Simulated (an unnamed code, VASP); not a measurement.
**ZnSe (Stilleite): VASP beside the unnamed code**

Wanted: the spread between two codes on one cell, functional and k mesh. The cell is taken from a series of runs on this material, whose earlier steps may have relaxed, scaled, displaced or heated it; both programs get it as it stands.

Program: the unnamed code. Level of theory: plane waves, with VASP 6.6.1 beside it; PBE. Results are calculated unless marked as measured.

## Step 1: The starting structure

The structure is cubic, space group F-43m (No. 216). The conventional cell has a = 5.732 Å, b = 5.732 Å, c = 5.732 Å, α = 90.00°, β = 90.00°, γ = 90.00°. Zn has 4 Se at 2.48 Å nearest. Se has 4 Zn at 2.48 Å nearest. Farther neighbours and most contacts between anions are not listed.

Coordinates:

```cif
data_structure
_symmetry_space_group_name_H-M 'F-43m'
_symmetry_Int_Tables_number 216
_cell_length_a 5.7319
_cell_length_b 5.7319
_cell_length_c 5.7319
_cell_angle_alpha 90.000
_cell_angle_beta 90.000
_cell_angle_gamma 90.000
_cell_volume 188.32
loop_
_atom_site_label
_atom_site_type_symbol
_atom_site_symmetry_multiplicity
_atom_site_Wyckoff_symbol
_atom_site_fract_x
_atom_site_fract_y
_atom_site_fract_z
_atom_site_occupancy
Zn1 Zn 4 a 0.00000 0.00000 0.00000 1
Se1 Se 4 c 0.25000 0.25000 0.25000 1
```

## Step 2: unnamed code: relaxation of cell and atoms, PBE

The unnamed code runs on its PAW soft_1 files.

The relaxed volume is the usual yardstick between codes: in a stiff, nearly cubic crystal its relative difference is about their pressure difference at one cell divided by the bulk modulus.

Contents of input.yaml:

```yaml
crystal:
  lattice:
    - [0.0, 2.8659471485, 2.8659471485]
    - [2.8659471485, 0.0, 2.8659471485]
    - [2.8659471485, 2.8659471485, 0.0]
  atoms:
    - { symbol: Zn, position: [0.0, 0.0, 0.0] }
    - { symbol: Se, position: [0.75, 0.75, 0.75] }
kpoints:
  mp_grid: { grid: [8, 8, 8] }
hamiltonian:
  xc: pbe
  pseudopotentials: { kind: paw, paw: { folder: soft_1 } }
scf:
  occupations: { method: fixed }
output:
  forces: true
  stress: true
  eigenvalues: true
relax:
  adjacent_minimum: "off"
  f_tol: 0.001
  max_steps: 60
  cell: { stress_tol: 0.01 }
```

Launch:

```
> dft run input.yaml --threads 4 --pin off --max-ram 10240MiB --backend cpu --events-out ev --progress --plain --runs-dir out
```

Numbers of over 12 decimals in the logs are rounded to 6 here.

Log:

```text
Engine: dft, x86_64-unknown-linux-gnu
Pseudopotentials: kind: paw
Pseudopotential: Zn, paw, valence charge 12, recommended cutoff 420 eV (normal), soft_1/Zn.paw
Pseudopotential: Se, paw, valence charge 16, recommended cutoff 420 eV (normal), soft_1/Se.paw
Functional definition: PBE
  parameter kappa = 0.804
  parameter beta = 0.066725
  exchange = pbe_x(kappa = kappa, mu = beta*pi^2/3)
  correlation = pbe_c(beta = beta)
Crystal: 2 atoms, lattice volume = 47.080 Å³
Basis set: ecut = 420 eV, 941 PW (Γ), exchange–correlation on 60×60×60 points (8 copies of the dense FFT grid, shifted against one another)
Bands: 18, of which v1, the nominal top of the filled ones, is band 14 counted from 1 (13 counted from 0)
Symmetry: 24 space group operations
Space group: F-43m (ITA 216), of the structure as read, at distance tolerance 3.6e-5 Å
k-points: 29 of 512 (time reversal used)
Non-local potential: Zn, projectors of the file, l = 0: 2, l = 1: 2, l = 2: 3, l = 3: 1
Non-local potential: Se, projectors of the file, l = 0: 2, l = 1: 2, l = 2: 3, l = 3: 1
PAW form: soft (Blöchl's): semilocal exchange-correlation on the pseudo side does not see the compensation charge
PAW one-centre angular grid: Zn, 590 points (default); XC on 64 Gauss nodes
PAW one-centre angular grid: Se, 590 points (default); XC on 64 Gauss nodes
Initial density: superposition of atomic densities (chi_scale 0.1, normalization cell, long waves kept (reshape's long-wave potential 0.00 eV rms))
Initial wavefunctions: pseudopotential atomic-orbital guess
Functional: x = pbe(κ = 0.804, μ = 0.219515), c = pbe(β = 0.066725)
SCF iter   1: F=—  HF=-8789.891824 eV  |F-HF|=—  |Δ(HF+E_count)|=         —  Δρ=6.11e-2  dr2=1.08e0  ethr=3.10e-3  ⟨swp⟩=4.4  Hψ=2524  notcnv=0  defer=46
preconditioner: auto → none  [insulator: Δε(μ)=0.997 eV  Ē_g=12.636 eV  n_scr=14 (ndim 8)  ℏωp=23.0 eV  f_vac=0.072  ε∞_Penn≈4.3]
SCF iter   2: F=—  HF=-8789.641964 eV  |F-HF|=—  |Δ(HF+E_count)|=   2.50e-1  Δρ=2.52e-2  dr2=2.03e-1  ethr=3.10e-3  ⟨swp⟩=3.0  Hψ=1147  notcnv=0  defer=53
SCF iter   3: F=—  HF=-8789.553079 eV  |F-HF|=—  |Δ(HF+E_count)|=   8.89e-2  Δρ=1.21e-2  dr2=3.65e-2  ethr=7.26e-4  ⟨swp⟩=2.1  Hψ=1053  notcnv=0  defer=51
SCF iter   4: F=—  HF=-8789.547535 eV  |F-HF|=—  |Δ(HF+E_count)|=   5.54e-3  Δρ=2.78e-3  dr2=2.13e-3  ethr=1.30e-4  ⟨swp⟩=2.0  Hψ=1052  notcnv=0  defer=50
SCF iter   5: F=—  HF=-8789.547808 eV  |F-HF|=—  |Δ(HF+E_count)|=   2.73e-4  Δρ=1.02e-3  dr2=3.21e-4  ethr=7.60e-6  ⟨swp⟩=2.0  Hψ=846  notcnv=0  defer=53
SCF iter   6: F=—  HF=-8789.547897 eV  |F-HF|=—  |Δ(HF+E_count)|=   8.87e-5  Δρ=7.36e-5  dr2=2.00e-6  ethr=1.14e-6  ⟨swp⟩=2.0  Hψ=987  notcnv=0  defer=53
SCF iter   7: F=—  HF=-8789.547899 eV  |F-HF|=—  |Δ(HF+E_count)|=   2.49e-6  Δρ=3.40e-5  dr2=4.70e-7  ethr=7.13e-9  ⟨swp⟩=2.0  Hψ=928  notcnv=0  defer=1
SCF iter   8: F=-8789.547899 eV  HF=-8789.547899 eV  |F-HF|=2.44e-8  |Δ(HF+E_count)|=   1.07e-7  Δρ=1.12e-5  dr2=3.19e-8  ethr=3.57e-10  ⟨swp⟩=5.1  Hψ=2897  notcnv=0
SCF 1 converged in 8 iterations: F = -8789.547899 eV  dr2 = 3.19e-8
  greatest PAW one-centre occupation: 1.000 electrons in one spin orbital (limit 2), on the Se atom at site 1 (counted from 0), in its partial waves of l = 2
relax step   1: F+E_penalty+E_count = -8789.54789936 eV  Δ(F+E_penalty+E_count) = +0.000e0 eV  max|allowed force component| = 1.191e-16 eV/Å  Δτ_max = 0.0000 Å  P = +0.029 GPa  Ω = 47.080 Å³  (8 SCF iters, dr2 threshold 1.00e-7 eV, accepted)
[...]
relax step   2: F+E_penalty+E_count = -8789.54789423 eV  Δ(F+E_penalty+E_count) = +5.130e-6 eV  max|allowed force component| = 3.643e-17 eV/Å  Δτ_max = 0.0000 Å  P = +0.007 GPa  Ω = 47.098 Å³  energy of the carried Pulay correction = -7.171e-6 eV  (4 SCF iters, dr2 threshold 2.05e-9 eV, accepted)
[...]
relax step   3: F+E_penalty+E_count = -8789.54789423 eV  Δ(F+E_penalty+E_count) = -2.656e-10 eV  max|allowed force component| = 8.688e-17 eV/Å  Δτ_max = 0.0000 Å  P = +0.007 GPa  Ω = 47.098 Å³  stress off target by 7.00e-3 GPa  SCF on the basis re-selected at this cell (its energy is not comparable with the rows above)  (6 SCF iters)
basis re-selected at this cell: Δ(F+E_penalty+E_count) = -2.656e-10 eV, ΔP = +0.000 GPa vs the last step (what re-selecting the basis moved, of the pressure what is left beyond the Pulay correction that the steps carried, after the strain that the cell walked since its last selection, with what the two solves' SCF thresholds leave and, on support functions, any second-order correction that the steps lacked; it is no  [...]
SCF converged after 6 iterations
Free energy (F): -8789.547894 eV
Harris-Foulkes:  -8789.547894 eV  (|F-HF|=0.00e0)
Internal energy: -8789.547894 eV  (E = F + TS)
E sigma→0 (E₀):  -8789.547894 eV
Fermi energy:    6.089222 eV
--- Per-component energies (eV) ---
  E_band       = -398.246292
  E_kinetic    = 257.375763
  E_local      = -4891.269487  (includes V_loc(G=0)·N_el)
  E_nonlocal   = 466.265235
  E_hartree    = 2259.578540
  E_xc         = -163.114634
  E_vxc        = -140.831294  (∫ρ·V_xc dr)
  E_paw        = -4028.305297  (= ΣΔE_a)
  E_vpaw       = -608.942960  (= ΣTr[D̂ρ^β])
  E_aug_tail   = -0.000622  (compensation charges beyond the density's cutoff)
  E_ewald      = -2690.077391
  E_smearing   = -0.000000  (= −TS)
  E_closure    = -0.000000  (closes the sum)
  Σ components = -8789.547894   (vs F -8789.547894, Δ=0.00e0)
--- Forces (eV/Å), atoms counted from 1 ---
  atom   1  Zn     0.00000000     0.00000000     0.00000000
  atom   2  Se    -0.00000000    -0.00000000    -0.00000000
  max |Σ_I F_I| component: 1.59e-16 eV/Å
--- Stress (GPa, compression-positive) ---
        0.007004       0.000000       0.000000
        0.000000       0.007004       0.000000
        0.000000       0.000000       0.007004
  P = ⅓ Tr σ = 0.0070 GPa (0.070 kbar)
--- Band table (eV; the first three rows and the last of 29) ---
  k-point 0: bands = [... 10 lower, 0.0051, 6.0892, 6.0892, 6.0892, 7.2389, 11.9064, 11.9064, 11.9064]
  k-point 1: bands = [... 10 lower, 0.0040, 4.7935, 5.9467, 5.9467, 8.2335, 11.8216, 12.1487, 12.1487]
  k-point 2: bands = [... 10 lower, 0.0054, 3.1304, 5.6404, 5.6404, 8.7433, 12.5166, 12.5166, 12.5545]
  k-point 28: bands = [... 10 lower, 0.2789, 1.5682, 3.4665, 3.5835, 11.4751, 11.5728, 12.9804, 13.8050]
--- Relaxed structure (2 steps of the walk, 2 accepted, 1 SCFs on fresh bases) ---
  F+E_penalty+E_count = -8789.54789423 eV   max|allowed force component| = 8.688e-17 eV/Å   (the final SCF, on the basis selected at the relaxed cell)
  cell:  # Å, volume = 47.0979 Å³
    - [0, 2.866315, 2.866315]
    - [2.866315, 0, 2.866315]
    - [2.866315, 2.866315, 0]
  atoms:
    - { symbol: Zn, position: [0, 0, 0] }
    - { symbol: Se, position: [0.75, 0.75, 0.75] }
```

It took 2.1 s on 4 threads of AMD EPYC 7B13 (Zen 3), shared host; peak memory 0.43 GiB.

The column dr2 measures how far the density is from self-consistency, as an energy; F and HF (Harris–Foulkes) agree once it is small.

## Step 3: VASP: relaxation of cell and atoms, PBE

The same cell, functional and mesh now go to VASP, with its own data sets.

Lines of VASP's logs that name or quote its potential files are left out.

Contents of INCAR:

```
SYSTEM = ZnSe
PREC = Accurate
ENCUT = 500
EDIFF = 1E-07
NELM = 120
ISMEAR = 0
SIGMA = 0.01
LREAL = .FALSE.
ALGO = Normal
GGA = PE
NBANDS = 15
LORBIT = 11
LWAVE = .FALSE.
LCHARG = .FALSE.
ISIF = 3
IBRION = 2
NSW = 80
EDIFFG = -0.005
LASPH = .TRUE.
GGA_COMPAT = .FALSE.
NELMIN = 4
EFERMI = MIDGAP
KPAR = 2
```

Contents of POSCAR:

```
ZnSe
1.0
    0.0000000000      2.8659470000      2.8659470000
    2.8659470000      0.0000000000      2.8659470000
    2.8659470000      2.8659470000      0.0000000000
Zn Se
1 1
Direct
    0.0000000000      0.0000000000      0.0000000000
    0.7500000000      0.7500000000      0.7500000000
```

Contents of KPOINTS:

```
Automatic mesh
0
Gamma
8 8 8
0 0 0
```

PAW data sets: Zn and Se (PBE family, release 64).

Launch:

```
> mpirun -np 2 vasp_std
```

Log:

```text
[banner, memory and clock lines left out]
running    2 mpi-ranks, on    1 nodes
 distrk:  each k-point on    1 cores,    2 groups
 distr:  one band on    1 cores,    1 groups

 POSCAR found type information on POSCAR ZnSe
 POSCAR found :  2 types and       2 ions
 LDA part: xc-table for (Slater+PW92), standard interpolation
 POSCAR, INCAR and KPOINTS ok, starting setup
 FFT: planning ... GRIDC
 FFT: planning ... GRID_SOFT
 FFT: planning ... GRID
 WAVECAR not read
 entering main loop
       N       E                     dE             d eps       ncg     rms          rms(c)
DAV:   1     0.857423788838E+02    0.85742E+02   -0.85700E+03   870   0.130E+03
DAV:   2    -0.102941123167E+01   -0.86772E+02   -0.82043E+02   933   0.252E+02
DAV:   3    -0.628029915323E+01   -0.52509E+01   -0.52301E+01  1094   0.626E+01
DAV:   4    -0.632182057543E+01   -0.41521E-01   -0.41517E-01   989   0.600E+00
DAV:   5    -0.632202926377E+01   -0.20869E-03   -0.20869E-03  1136   0.387E-01    0.447E+00
DAV:   6    -0.604986578398E+01    0.27216E+00   -0.56880E-01  1236   0.247E+01    0.344E+00
DAV:   7    -0.603199256706E+01    0.17873E-01   -0.15900E-01   989   0.367E+00    0.146E+00
DAV:   8    -0.603191699194E+01    0.75575E-04   -0.43816E-03  1051   0.629E-01    0.440E-01
DAV:   9    -0.603219335348E+01   -0.27636E-03   -0.10829E-03  1010   0.256E-01    0.690E-02
DAV:  10    -0.603229232550E+01   -0.98972E-04   -0.14802E-04  1039   0.960E-02    0.177E-02
DAV:  11    -0.603229819707E+01   -0.58716E-05   -0.28687E-05   961   0.388E-02    0.530E-03
DAV:  12    -0.603229940472E+01   -0.12076E-05   -0.29190E-06  1094   0.101E-02    0.334E-03
DAV:  13    -0.603229948370E+01   -0.78985E-07   -0.59645E-07   961   0.623E-03
   1 F= -.60322995E+01 E0= -.60322995E+01  d E =-.603230E+01
 curvature:   0.00 expect dE= 0.000E+00 dE for cont linesearch  0.000E+00
 trial: gam= 0.00000 g(F)=  0.317E-45 g(S)=  0.341E-03 ort = 0.000E+00 (trialstep = 0.100E+01)
 search vector abs. value=  0.341E-03
 bond charge predicted
       N       E                     dE             d eps       ncg     rms          rms(c)
DAV:   1    -0.603702241509E+01   -0.47230E-02   -0.55088E-02  1080   0.454E+00    0.480E-01
DAV:   2    -0.603303949365E+01    0.39829E-02   -0.12368E-02  1073   0.278E+00    0.175E-01
DAV:   3    -0.603255072021E+01    0.48877E-03   -0.45213E-04   933   0.170E-01    0.838E-02
DAV:   4    -0.603243223721E+01    0.11848E-03   -0.64367E-05  1031   0.924E-02    0.327E-02
DAV:   5    -0.603241674978E+01    0.15487E-04   -0.16666E-05  1227   0.664E-02    0.316E-03
DAV:   6    -0.603241712557E+01   -0.37579E-06   -0.42770E-06   926   0.249E-02    0.303E-03
DAV:   7    -0.603241758231E+01   -0.45674E-06   -0.48109E-07  1024   0.146E-02    0.171E-03
DAV:   8    -0.603241747410E+01    0.10821E-06   -0.14512E-07   456   0.840E-03    0.151E-04
DAV:   9    -0.603241748209E+01   -0.79897E-08   -0.10555E-08   442   0.106E-03
   2 F= -.60324175E+01 E0= -.60324175E+01  d E =-.117998E-03
 trial-energy change:   -0.000118  1 .order   -0.000125   -0.000341    0.000090
 step:   0.7731(harm=  0.7908)  dis= 0.00000  next Energy=    -6.032428 (dE=-0.128E-03)
 bond charge predicted
       N       E                     dE             d eps       ncg     rms          rms(c)
DAV:   1    -0.603266334772E+01   -0.24587E-03   -0.28248E-03  1080   0.102E+00    0.109E-01
DAV:   2    -0.603245748981E+01    0.20586E-03   -0.65144E-04  1080   0.656E-01    0.396E-02
DAV:   3    -0.603243349013E+01    0.24000E-04   -0.23317E-05   940   0.417E-02    0.189E-02
DAV:   4    -0.603242797151E+01    0.55186E-05   -0.35468E-06  1052   0.226E-02    0.752E-03
DAV:   5    -0.603242731118E+01    0.66032E-06   -0.89350E-07  1227   0.154E-02    0.665E-04
DAV:   6    -0.603242729902E+01    0.12162E-07   -0.21427E-07   694   0.554E-03
   3 F= -.60324273E+01 E0= -.60324273E+01  d E =-.127815E-03
 curvature:  -0.39 expect dE=-0.132E-08 dE for cont linesearch -0.132E-08
 trial: gam= 0.00000 g(F)=  0.280E-46 g(S)=  0.337E-08 ort =-0.107E-05 (trialstep = 0.955E+00)
 search vector abs. value=  0.347E-08
 reached required accuracy - stopping structural energy minimisation
```

Parts of OUTCAR (step 3):

```text
ion  position               nearest neighbor table
   1  0.000  0.000  0.000-   2 2.48   2 2.48   2 2.48   2 2.48
   2  0.750  0.750  0.750-   1 2.48   1 2.48   1 2.48   1 2.48

  LATTYP: Found a face centered cubic cell.
 ALAT       =     5.7318940000

 Subroutine GETGRP returns: Found 24 space group operations
 (whereof 24 operations were pure point group operations)

The static configuration has the point symmetry T_d .

 Found     29 irreducible k-points:

   k-points           NKPTS =     29   k-points in BZ     NKDIM =     29   number of bands    NBANDS=     15

   dimension x,y,z NGX =    30 NGY =   30 NGZ =   30
   dimension x,y,z NGXF=    60 NGYF=   60 NGZF=   60

   ENCUT  =  500.0 eV  36.75 Ry    6.06 a.u.   7.39  7.39  7.39*2*pi/ulx,y,z

   NELECT =      18.0000    total number of electrons

 k-points in reciprocal lattice and weights: Automatic mesh
   0.00000000  0.00000000  0.00000000       0.002
   0.12500000  0.00000000  0.00000000       0.016
   0.25000000  0.00000000  0.00000000       0.016
   0.37500000  0.00000000  0.00000000       0.016
   0.50000000  0.00000000  0.00000000       0.008
   0.12500000  0.12500000  0.00000000       0.012
   0.25000000  0.12500000  0.00000000       0.047
   0.37500000  0.12500000  0.00000000       0.047
   0.50000000  0.12500000  0.00000000       0.047
[...]
-0.37500000  0.50000000  0.12500000       0.023
  -0.25000000  0.50000000  0.25000000       0.012

 average (electrostatic) potential at core
       1 -37.3251       2 -56.2111

 E-fermi :   1.8676

 k-point     1 :       0.0000    0.0000    0.0000
  band No.  band energies     occupation
    ...
      5      -4.7821      2.00000
      6      -4.7821      2.00000
      7       1.2974      2.00000
      8       1.2974      2.00000
      9       1.2974      2.00000
     10       2.4379      0.00000
     11       7.1076      0.00000
     12       7.1076      0.00000
     13       7.1076      0.00000
     14      11.0804      0.00000
    ...

 k-point     2 :       0.1250    0.0000    0.0000
  band No.  band energies     occupation
    ...
      5      -4.7833      2.00000
      6      -4.7833      2.00000
      7       0.0023      2.00000
      8       1.1558      2.00000
      9       1.1558      2.00000
     10       3.4342      0.00000
     11       7.0257      0.00000
     12       7.3490      0.00000
     13       7.3490      0.00000
     14      11.9276      0.00000
    ...

 k-point     3 :       0.2500    0.0000    0.0000
  band No.  band energies     occupation
    ...
      5      -4.7818      2.00000
      6      -4.7818      2.00000
      7      -1.6552      2.00000
      8       0.8514      2.00000
      9       0.8514      2.00000
     10       3.9451      0.00000
     11       7.7156      0.00000
     12       7.7156      0.00000
     13       7.7598      0.00000
     14      11.6917      0.00000
    ...

  Total       -0.0002159     -0.0002159     -0.0002159      0.0000000      0.0000000     -0.0000000
  in kB       -0.0073188     -0.0073188     -0.0073188      0.0000000      0.0000000     -0.0000000
  external PRESSURE =      -0.0073188 kB  Pullay stress =       0.0000000 kB

  energy-cutoff  :      500.00
  volume of cell :       47.26
      direct lattice vectors                 reciprocal lattice vectors
     0.000000000  2.869613536  2.869613536    -0.174239490  0.174239490  0.174239490
     2.869613536  0.000000000  2.869613536     0.174239490 -0.174239490  0.174239490
     2.869613536  2.869613536 -0.000000000     0.174239490  0.174239490 -0.174239490

 POSITION                                       TOTAL-FORCE (eV/Angst)
 -----------------------------------------------------------------------------------
      0.00000      0.00000      0.00000        -0.000000     -0.000000     -0.000000
      4.30442      4.30442      4.30442         0.000000      0.000000      0.000000
 -----------------------------------------------------------------------------------
    total drift:                                0.000000      0.000000      0.000001

  FREE ENERGIE OF THE ION-ELECTRON SYSTEM (eV)
  ---------------------------------------------------
  free  energy   TOTEN  =        -6.0324272990 eV

  energy  without entropy=       -6.0324272990  energy(sigma->0) =       -6.03242730

 reached required accuracy - stopping structural energy minimisation

 total charge
# of ion       s       p       d       tot
------------------------------------------
    1        0.526   0.418   9.783  10.727
    2        1.438   2.407   0.027   3.873
--------------------------------------------------
tot          1.964   2.826   9.810  14.600

[... 3 further parts left out ...]
```

The gap is read on the k-mesh alone, so it is an upper bound where the band edges lie off the mesh. The run keeps the 24 symmetry operations of its start, so it cannot find a distortion of lower symmetry.

## Step 4: Differences

Known differences besides the potentials themselves: fixed occupations in the unnamed code, narrow Gaussian smearing in VASP; the data sets hold 28 valence electrons in the unnamed code (on its PAW soft_1 files) and 18 in VASP; the cutoff is 420 eV in the unnamed code and 500 eV in VASP; the unnamed code adds a Pulay correction to the stress that steers its cell, VASP none. Total energies have different zeros and are not compared.

Both answers:

```csv
quantity,unnamed code,VASP,difference
volume (Å³),47.10,47.26,-0.34 %
"edge a after relaxation, in the typed setting (Å)",4.054,4.058,-0.11 %
```

## Step 5: unnamed code: zone-centre phonons, PBE

Second derivatives magnify differences that forces hide, and they need a tight electronic threshold.

The cell is taken from a series of runs on this material, whose earlier steps may have relaxed, scaled, displaced or heated it; both programs get it as it stands.

input.yaml, the sections that differ from step 2:

```yaml
crystal:
  lattice:
    - [0.0, 2.7673962236, 2.7673962236]
    - [2.7673962236, 0.0, 2.7673962236]
    - [2.7673962236, 2.7673962236, 0.0]
  atoms:
    - { symbol: Zn, position: [0.0, 0.0, 0.0] }
    - { symbol: Se, position: [0.75, 0.75, 0.75] }
kpoints:
  mp_grid: { grid: [12, 12, 12] }
output:
  eigenvalues: true
phonons:
  method: dfpt
  dielectric: true
  rigid_motions: translations
# hamiltonian, scf: as in step 2
# relax: removed
```

Launch:

```
> dft run input.yaml --threads 4 --pin off --max-ram 10240MiB --backend cpu --events-out ev --progress --plain --runs-dir out
```

Log:

```text
[...]
Crystal: 2 atoms, lattice volume = 42.388 Å³
Basis set: ecut = 420 eV, 869 PW (Γ), exchange–correlation on 54×54×54 points (8 copies of the dense FFT grid, shifted against one another)
Bands: 18, of which v1, the nominal top of the filled ones, is band 14 counted from 1 (13 counted from 0)
Symmetry: 24 space group operations
k-points: 280 of 1728 (irreducible under 4 space group operations, time reversal used)
[...]
optical modes at Γ + LO–TO along q̂ = [1.0000, 0.0000, 0.0000]:
      ω (cm⁻¹)  modes    IR ((D/Å)²/amu)
[...]
optical modes at Γ + LO–TO along q̂ = [0.0000, 1.0000, 0.0000]:
      ω (cm⁻¹)  modes    IR ((D/Å)²/amu)
        232.44      2             4.8335
        266.74      1             2.4167
  optical modes at Γ + LO–TO along q̂ = [0.0000, 0.0000, 1.0000]:
      ω (cm⁻¹)  modes    IR ((D/Å)²/amu)
        232.44      2             4.8335
        266.74      1             2.4167
[key lines of the parts left out:]
SCF converged after 10 iterations
Free energy (F): -8789.447196 eV
Fermi energy:    7.539118 eV
```

Elapsed: 41 s, on 4 threads of AMD EPYC 7B13 (Zen 3), shared host; peak memory 1.3 GiB.

(Part 1 of 2 ends here.)

[Lines on the potential files, build, host, timing and source positions are cut from VASP's logs without a mark.]

[Logs are printed without paths, hosts, clocks, repeated set-up lines and the standing remarks that a program may print on its own settings, such as how far it seeks lower states.]

[Hosts, paths, dates, database ids (printed as entryN), source tags and the programs' standing remarks are cut or masked in the printed files.]

[VASP runs that did not converge can be left out without a line of their own.]
